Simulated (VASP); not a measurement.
# Li2Ca (Fd-3m) in VASP: notebook, part 2 of 3

VASP 6.6.1. Earlier steps stand in the parts before.

## 3. Single point, r2SCAN

This run uses another cell than the first one, of 18.09 Å³/atom.

File POSCAR:

```
Li2Ca
1.0
    0.0000000000      3.7858568704      3.7858568704
    3.7858568704      0.0000000000      3.7858568704
    3.7858568704      3.7858568704      0.0000000000
Li Ca
4 2
Direct
    0.1250000000      0.1250000000      0.1250000000
    0.6250000000      0.1250000000      0.1250000000
    0.1250000000      0.1250000000      0.6250000000
    0.1250000000      0.6250000000      0.1250000000
    0.5000000000      0.5000000000      0.5000000000
    0.7500000000      0.7500000000      0.7500000000
```

File INCAR.step1:

```
PREC = Accurate
ENCUT = 520
ISMEAR = 0
SIGMA = 0.1
LREAL = False
LASPH = True
NELM = 100
NBANDS = 25
GGA = PE
ALGO = Normal
EDIFF = 1E-4
LWAVE = True
LCHARG = False
```

File INCAR.step2:

```
PREC = Accurate
ENCUT = 520
EDIFF = 1E-6
ISMEAR = 0
SIGMA = 0.1
LREAL = False
LASPH = True
NELM = 100
ALGO = Normal
ISIF = 2
LWAVE = False
LCHARG = False
METAGGA = R2SCAN
LMIXTAU = True
NBANDS = 25
ISTART = 1
```

File KPOINTS:

```
regular mesh
0
Gamma
  8 8 8
```

Potentials or basis: VASP PAW PBE potentials, release 64 (Li_sv, Ca_sv).

Started as:

```bash
$ cat potpaw_PBE.64/Li_sv/POTCAR potpaw_PBE.64/Ca_sv/POTCAR > POTCAR
$ cp INCAR.step1 INCAR
$ mpirun -np 1 vasp_std > vasp.out
$ cp INCAR.step2 INCAR
$ mpirun -np 1 vasp_std > vasp.out
```

OUTCAR:

```text
PREC = Accurate
   ENCUT = 520
   EDIFF = 1E-6
   ISMEAR = 0
   LREAL = False
   LASPH = True
   NELM = 100
   ISIF = 2
   METAGGA = R2SCAN
   ISTART = 1

 ion  position               nearest neighbor table
   1  0.125  0.125  0.125-
   2  0.625  0.125  0.125-
   3  0.125  0.125  0.625-
   4  0.125  0.625  0.125-
   5  0.500  0.500  0.500-
   6  0.750  0.750  0.750-

  LATTYP: Found a face centered cubic cell.
 ALAT       =     7.5717137408

  Lattice vectors:

 A1 = (   0.0000000000,   3.7858568704,   3.7858568704)
 A2 = (   3.7858568704,   0.0000000000,   3.7858568704)
 A3 = (   3.7858568704,   3.7858568704,   0.0000000000)

Analysis of symmetry for initial positions (statically):
=====================================================================
 Subroutine PRICEL returns:
 Original cell was already a primitive cell.

 Routine SETGRP: Setting up the symmetry group for a
 face centered cubic supercell.

 Subroutine GETGRP returns: Found 48 space group operations
 (whereof 24 operations were pure point group operations)
 out of a pool of 48 trial point group operations.

The static configuration has the point symmetry T_d .
 The point group associated with its full space group is O_h .

Analysis of symmetry for dynamics (positions and initial velocities):
=====================================================================
 Subroutine PRICEL returns:
 Original cell was already a primitive cell.

 Routine SETGRP: Setting up the symmetry group for a
 face centered cubic supercell.

 Subroutine GETGRP returns: Found 48 space group operations
 (whereof 24 operations were pure point group operations)
 out of a pool of 48 trial point group operations.

The dynamic configuration has the point symmetry T_d .
 The point group associated with its full space group is O_h .

 Subroutine INISYM returns: Found 48 space group operations
 (whereof 24 operations are pure point group operations),
 and found     1 'primitive' translations

----------------------------------------------------------------------------------------

                                     Primitive cell

  volume of cell :     108.5232

  direct lattice vectors                    reciprocal lattice vectors
     0.000000000  3.785856870  3.785856870    -0.132070497  0.132070497  0.132070497
     3.785856870  0.000000000  3.785856870     0.132070497 -0.132070497  0.132070497
     3.785856870  3.785856870  0.000000000     0.132070497  0.132070497 -0.132070497

  length of vectors
     5.354010131  5.354010131  5.354010131     0.228752812  0.228752812  0.228752812

  position of ions in fractional coordinates (direct lattice)
     0.125000000  0.125000000  0.125000000
     0.625000000  0.125000000  0.125000000
     0.125000000  0.125000000  0.625000000
     0.125000000  0.625000000  0.125000000
     0.500000000  0.500000000  0.500000000
     0.750000000  0.750000000  0.750000000

  ion indices of the primitive-cell ions
   primitive index   ion index
[... 26 lines left out ...]
     0.000000000  0.000000000  0.000000000

 Subroutine IBZKPT returns following result:
 ===========================================

 Found     29 irreducible k-points:

 Following reciprocal coordinates:
            Coordinates               Weight
  0.000000  0.000000  0.000000      1.000000
  0.125000  0.000000  0.000000      8.000000
  0.250000  0.000000  0.000000      8.000000
  0.375000  0.000000  0.000000      8.000000
  0.500000  0.000000  0.000000      4.000000
  0.125000  0.125000  0.000000      6.000000
[... 16 lines left out ...]
  0.500000  0.250000  0.125000     48.000000
 -0.375000  0.250000  0.125000     24.000000
 [... further k-points ...]
   k-points           NKPTS =     29   k-points in BZ     NKDIM =     29   number of bands    NBANDS=     25
   number of dos      NEDOS =    301   number of ions     NIONS =      6
   total plane-waves  NPLWV =  64000
   dimension x,y,z NGX =    40 NGY =   40 NGZ =   40
   dimension x,y,z NGXF=    80 NGYF=   80 NGZF=   80
   ions per type =               4   2
   NGX,Y,Z   is equivalent  to a cutoff of  12.42, 12.42, 12.42 a.u.
   NGXF,Y,Z  is equivalent  to a cutoff of  24.84, 24.84, 24.84 a.u.
 SYSTEM =  unknown system
   PREC   = accura    normal or accurate (medium, high low for compatibility)
   ISTART =      1    job   : 0-new  1-cont  2-samecut
   ICHARG =      0    charge: 1-file 2-atom 10-const
   ISPIN  =      1    spin polarized calculation?
   LNONCOLLINEAR =      F non collinear calculations
   LSORBIT =      F    spin-orbit coupling
   LASPH  =      T    aspherical Exc in radial PAW
   ENCUT  =  520.0 eV  38.22 Ry    6.18 a.u.   9.95  9.95  9.95*2*pi/ulx,y,z
   NELM   =    100;   NELMIN=  2; NELMDL=  0     # of ELM steps
   EDIFF  = 0.1E-05   stopping-criterion for ELM
   LREAL  =      F    real-space projection
   EDIFFG = 0.1E-04   stopping-criterion for IOM
   NSW    =      0    number of steps for IOM
   IBRION =     -1    ionic relax: 0-MD 1-quasi-New 2-CG
   NFREE  =      0    steps in history (QN), initial steepest desc. (CG)
   ISIF   =      2    stress and relaxation
   ISYM   =      2    0-nonsym 1-usesym 2-fastsym
   POTIM  = 0.5000    time-step for ionic-motion
   TEBEG  =    0.0;   TEEND  =   0.0 temperature during run
   PSTRESS=    0.0 pullay stress
   NELECT =      32.0000    total number of electrons
   NUPDOWN=      -1.0000    fix difference up-down
   EMIN   =  10.00;   EMAX   =-10.00  energy-range for DOS
   EFERMI =   0.00;   METHOD = LEGACY
   ISMEAR =     0;   SIGMA  =   0.10  broadening in eV -4-tet -1-fermi 0-gaus
   EFERMI_NEDOS =   21; number of points for ismear=-14 and -15
   IALGO  =     38    algorithm
   IMIX   =      4    mixing-type and parameters
     AMIX     =   0.40;   BMIX     =  1.00
     AMIX_MAG =   1.60;   BMIX_MAG =  1.00
  volume/ion in A,a.u.               =      18.09       122.06
  Fermi-wavevector in a.u.,A,eV,Ry     =   1.089642  2.059125 16.154475  1.187320
  Thomas-Fermi vector in A             =   2.225850
   LORBIT       =      0    0 simple, 1 ext, 2 COOP (PROOUT), +10 PAW based schemes
   METAGGA = R2SCAN    functional components
   LHFCALC =     F    Hartree Fock is set to
   AEXX    =    0.0000 exact exchange contribution
   IVDW    =     0    specifies the selected vdW correction
   LEPSILON=     F    determine dielectric tensor
   LRPA    =     F    only Hartree local field effects (RPA)
 non-spin polarized calculation
 Gauss-broadening in eV      SIGMA  =   0.10
  energy-cutoff  :      520.00
  volume of cell :      108.52
 maximum number of plane-waves:      2954
   NGX = 19   NGY = 19   NGZ = 19

 number of electron      31.9999991 magnetization

 Free energy of the ion-electron system (eV)
  ---------------------------------------------------
  ext. energy  EPLUGINS =         0.00000000
  ---------------------------------------------------
  free energy    TOTEN  =       -21.55571382 eV

  energy without entropy =      -21.52337974  energy(sigma->0) =      -21.53954678

 E-fermi :   3.1286     XC(G=0):  -9.2090

 val. band max:        3.1120955009   @ k =   0.2500   0.2500   0.0000
 cond. band min:       3.1366774932   @ k =   0.2500   0.1250   0.0000
 fundamental gap:      0.0245819923
 Fermi energy:         3.1286347002

 k-point     1 :       0.0000    0.0000    0.0000
  band No.  band energies     occupation
      1     -44.2650      2.00000
      2     -44.2089      2.00000
      3     -44.2089      2.00000
      4     -44.2089      2.00000
      5     -39.8518      2.00000
      6     -39.7660      2.00000
[... 661 lines left out ...]
     24       6.9423      0.00000
     25       7.7726      0.00000

 [... further k-points ...]

------------------------ aborting loop because EDIFF is reached ----------------------------------------

  FORCE on cell =-STRESS in cart. coord.  units (eV):
  Direction    XX          YY          ZZ          XY          YZ          ZX
  --------------------------------------------------------------------------------------
  -------------------------------------------------------------------------------------
  Total       10.1306077     10.1306077     10.1306077      0.0000000      0.0000000     -0.0000000
  in kB      149.5627747    149.5627747    149.5627747      0.0000000      0.0000000     -0.0000000
  external PRESSURE =     149.5627747 kB  Pullay stress =       0.0000000 kB

 VOLUME and BASIS-vectors are now :
 -----------------------------------------------------------------------------
  energy-cutoff  :      520.00
  volume of cell :      108.52
      direct lattice vectors                 reciprocal lattice vectors
     0.000000000  3.785856870  3.785856870    -0.132070497  0.132070497  0.132070497
     3.785856870  0.000000000  3.785856870     0.132070497 -0.132070497  0.132070497
     3.785856870  3.785856870  0.000000000     0.132070497  0.132070497 -0.132070497

 POSITION                                       TOTAL-FORCE (eV/Angst)
 -----------------------------------------------------------------------------------
      0.94646      0.94646      0.94646         0.000000     -0.000000      0.000000
      0.94646      2.83939      2.83939         0.000000     -0.000000      0.000000
      2.83939      2.83939      0.94646         0.000000     -0.000000      0.000000
      2.83939      0.94646      2.83939         0.000000     -0.000000      0.000000
      3.78586      3.78586      3.78586        -0.000000     -0.000000     -0.000000
      5.67879      5.67879      5.67879         0.000000      0.000000      0.000000
 -----------------------------------------------------------------------------------
    total drift:                                0.000000     -0.000000      0.000000

  FREE ENERGIE OF THE ION-ELECTRON SYSTEM (eV)
  ---------------------------------------------------
  free  energy   TOTEN  =       -21.5557138168 eV

  energy  without entropy=      -21.5233797439  energy(sigma->0) =      -21.53954678
```

Wall time 9.3 min (1 thread of Oxide Virtual Turin-like, shared host); peak memory 0.25 GiB.

Results:

* Free energy: -21.5557 eV
* Band gap on the k mesh: zero (bands 16 and 17 overlap by 0.18 eV)

Levels at points of the mesh, in eV from the Fermi level:
| k point | band 12 | band 13 | band 14 | band 15 | band 16 | band 17 | band 18 | band 19 | band 20 | band 21 |
| --- | --- | --- | --- | --- | --- | --- | --- | --- | --- | --- |
| (0.00, 0.00, 0.00) | -23.03 | -4.73 | 0.07 | 0.07 | 0.07 | 0.21 | 0.21 | 0.49 | 1.36 | 1.36 |
| (0.50, 0.00, 0.00) | -23.00 | -3.23 | -2.63 | -0.04 | -0.04 | 0.42 | 0.77 | 0.77 | 1.53 | 1.66 |
| (0.50, 0.50, 0.00) | -22.98 | -2.39 | -2.39 | -0.98 | -0.98 | -0.06 | -0.06 | 2.27 | 2.27 | 2.33 |

Caveat: the cutoff is under 1.25 times the usual one of these potentials, so pressure, stress and relaxed cells hold a basis-set (Pulay) error; the PAW data sets were made with another functional, which shifts forces and pressure a little.

[end of part 2 of 3]

The gap in the log of VASP goes by the Fermi energy; the results here count the filled bands.